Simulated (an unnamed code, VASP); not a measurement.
# Bi2Te3 (Tellurobismuthite): VASP beside the unnamed code, part 2 of 2

One calculation is typed for both programs; each brings its own data sets. How far apart do they land? The cell is taken from a series of runs on this material, whose earlier steps may have relaxed, scaled, displaced or heated it; both programs get it as it stands.

VASP 6.6.1 and the unnamed code.

So far: The structure; the unnamed code: single point, HSE06; VASP: single point, HSE06.

## 3. VASP: single point, HSE06 (continued)

Level of this step: HSE06; plane waves and PAW (Bi_d, Te) (VASP).

Numbers of over 12 decimals in the logs are rounded to 6 here.

OUTCAR, selected parts (step 3):

```text
ion  position               nearest neighbor table
   1  0.400  0.400  0.400-   5 3.05   5 3.05   5 3.05   3 3.22   3 3.22   3 3.22
   2  0.600  0.600  0.600-   4 3.05   4 3.05   4 3.05   3 3.22   3 3.22   3 3.22
   3  0.000  0.000  0.000-   2 3.22   2 3.22   1 3.22   1 3.22   2 3.22   1 3.22
   4  0.208  0.208  0.208-   2 3.05   2 3.05   2 3.05   5 3.55   5 3.55   5 3.55
   5  0.792  0.792  0.792-   1 3.05   1 3.05   1 3.05   4 3.55   4 3.55   4 3.55

  LATTYP: Found a trigonal (rhomboedric) cell.
 ALAT       =    10.4641857032
 COS(alpha) =     0.9156376762

 Subroutine GETGRP returns: Found 12 space group operations
 (whereof 12 operations were pure point group operations)

The static configuration has the point symmetry D_3d.

 Found     13 irreducible k-points:

   k-points           NKPTS =     13   k-points in BZ     NKDIM =     64   number of bands    NBANDS=     30

   dimension x,y,z NGX =    70 NGY =   70 NGZ =   70
   dimension x,y,z NGXF=   140 NGYF=  140 NGZF=  140

   ENCUT  =  400.0 eV  29.40 Ry    5.42 a.u.  17.06 17.06 17.06*2*pi/ulx,y,z

   NELECT =      48.0000    total number of electrons

 k-points in reciprocal lattice and weights: Automatic mesh
   0.00000000  0.00000000  0.00000000       0.016
   0.25000000  0.00000000  0.00000000       0.094
   0.50000000  0.00000000  0.00000000       0.047
   0.25000000  0.25000000  0.00000000       0.094
   0.50000000  0.25000000  0.00000000       0.188
  -0.25000000  0.25000000  0.00000000       0.094
   0.50000000  0.50000000  0.00000000       0.047
   0.25000000  0.25000000  0.25000000       0.031
   0.50000000  0.25000000  0.25000000       0.094
  -0.25000000  0.25000000  0.25000000       0.094
   0.50000000  0.50000000  0.25000000       0.094
  -0.25000000  0.50000000  0.25000000       0.094
   0.50000000  0.50000000  0.50000000       0.016

  exchange ACFDT corr.  =         0.00000000  see jH, gK, PRB 81, 115126

 average (electrostatic) potential at core
       1 -98.8047       2 -98.8047       3 -83.7409       4 -83.9714       5 -83.9714

 E-fermi :   6.7556

 k-point     1 :       0.0000    0.0000    0.0000
  band No.  band energies     occupation
    ...
     20       4.5105      2.00000
     21       4.5105      2.00000
     22       5.4714      2.00000
     23       5.4714      2.00000
     24       6.6190      2.00000
     25       7.2275      0.00000
     26       7.4436      0.00000
     27       7.4436      0.00000
     28       9.0332      0.00000
     29       9.0985      0.00000
    ...

 k-point     2 :       0.2500    0.0000    0.0000
  band No.  band energies     occupation
    ...
     20       3.9219      2.00000
     21       4.2099      2.00000
     22       5.2971      2.00000
     23       5.4204      2.00000
     24       5.7681      2.00000
     25       7.7820      0.00000
     26       8.2953      0.00000
     27       8.3248      0.00000
     28       9.5632      0.00000
     29       9.6144      0.00000
    ...

 k-point     3 :       0.5000    0.0000    0.0000
  band No.  band energies     occupation
    ...
     20       2.8582      2.00000
     21       3.0672      2.00000
     22       3.4830      2.00000
     23       5.3449      2.00000
     24       5.9209      2.00000
     25       7.3516      0.00000
     26       7.7701      0.00000
     27       9.6251      0.00000
     28       9.6705      0.00000
     29      10.0945      0.00000
    ...

  Total        2.4229221      2.4229221      1.1618590      0.0000000     -0.0000000      0.0000000
  in kB       23.8667963     23.8667963     11.4447975      0.0000000     -0.0000000      0.0000000
  external PRESSURE =      19.7261300 kB  Pullay stress =       0.0000000 kB

  energy-cutoff  :      400.00
  volume of cell :      162.65
      direct lattice vectors                 reciprocal lattice vectors
     2.149140000  1.240806558 10.165666667     0.232651200  0.134321233  0.032790111
    -2.149140000  1.240806558 10.165666667    -0.232651200  0.134321233  0.032790111
     0.000000000 -2.481613115 10.165666667     0.000000000 -0.268642466  0.032790111

 POSITION                                       TOTAL-FORCE (eV/Angst)
 -----------------------------------------------------------------------------------
      0.00000     -0.00000     12.21020         0.000000     -0.000000      0.148081
      0.00000     -0.00000     18.28680         0.000000      0.000000     -0.148081
      0.00000      0.00000      0.00000        -0.000000     -0.000000      0.000000
      0.00000     -0.00000      6.35299         0.000000     -0.000000      0.360894
      0.00000     -0.00000     24.14401         0.000000      0.000000     -0.360894
 -----------------------------------------------------------------------------------
    total drift:                               -0.000000      0.000000      0.000000

  FREE ENERGIE OF THE ION-ELECTRON SYSTEM (eV)
  ---------------------------------------------------
  free  energy   TOTEN  =       -22.2051795826 eV

  energy  without entropy=      -22.2051795826  energy(sigma->0) =      -22.20517958

 total charge
# of ion       s       p       d       tot
------------------------------------------
    1        1.651   1.116   9.954  12.721
    2        1.651   1.116   9.954  12.721
    3        1.345   2.135   0.024   3.504
    4        1.370   2.049   0.029   3.447
    5        1.370   2.049   0.029   3.447
--------------------------------------------------
tot          7.385   8.466  19.989  35.840

[... 3 further parts left out ...]
```

The run ends at a pressure of 1.97 GPa, with forces up to 0.36 eV/Å.

## 4. Differences

Known differences besides the potentials themselves: exact exchange at q = 0 is treated differently, which shows on coarse meshes; VASP keeps PBE cores, the unnamed code makes them for the functional; fixed occupations in the unnamed code, narrow Gaussian smearing in VASP; the data sets hold 78 valence electrons in the unnamed code (on its PAW soft_1 files) and 48 in VASP; the cutoff is 420 eV in the unnamed code and 400 eV in VASP; VASP takes a coarser grid for exact exchange (PRECFOCK = Fast). Total energies have different zeros and are not compared.

The two programs side by side:

| quantity | unnamed code | VASP | difference |
| --- | --- | --- | --- |
| gap on the k mesh (eV) | 0.667 | 0.609 | +0.059 |

A gap on the mesh is an upper bound, since the band edges may lie between its points; neither run holds spin-orbit coupling, which can move the band edges of a compound of Bi.

## 5. Summary of results

* difference in gap on the k mesh (single point, HSE06): 0.059 eV

The difference in gap on the k mesh is 0.059 eV (single point, HSE06), within the 0.08 eV picked in this series as the mark of a large difference. The data sets hold unlike numbers of valence electrons (78 in the unnamed code and 48 in VASP), so part of the differences may come from the potentials. How closely two codes agree says nothing of how well the functional describes the real material.

Wall times of the underlying runs (HSE06, Bi2Te3, 5 atoms, k-mesh 4×4×4), on shared hosts:

| program | run | cutoff | hardware | wall time |
| --- | --- | --- | --- | --- |
| VASP | SCF | 400 eV | 16 MPI ranks of Intel Xeon Platinum 8488C (Sapphire Rapids) | not given |
| unnamed code | SCF and bands | 420 eV | 1 × NVIDIA H100 80GB HBM3 (shared by up to 6 runs) with 2 threads of AMD EPYC 7R13 (Zen 3) | 34 s |

[Lines on the potential files, build, host, timing and source positions are cut from VASP's logs without a mark.]

[Logs are printed without paths, hosts, clocks, repeated set-up lines and the standing remarks that a program may print on its own settings, such as how far it seeks lower states.]

[Hosts, paths, dates, database ids (printed as entryN), source tags and the programs' standing remarks are cut or masked in the printed files.]

[VASP runs that did not converge can be left out without a line of their own.]
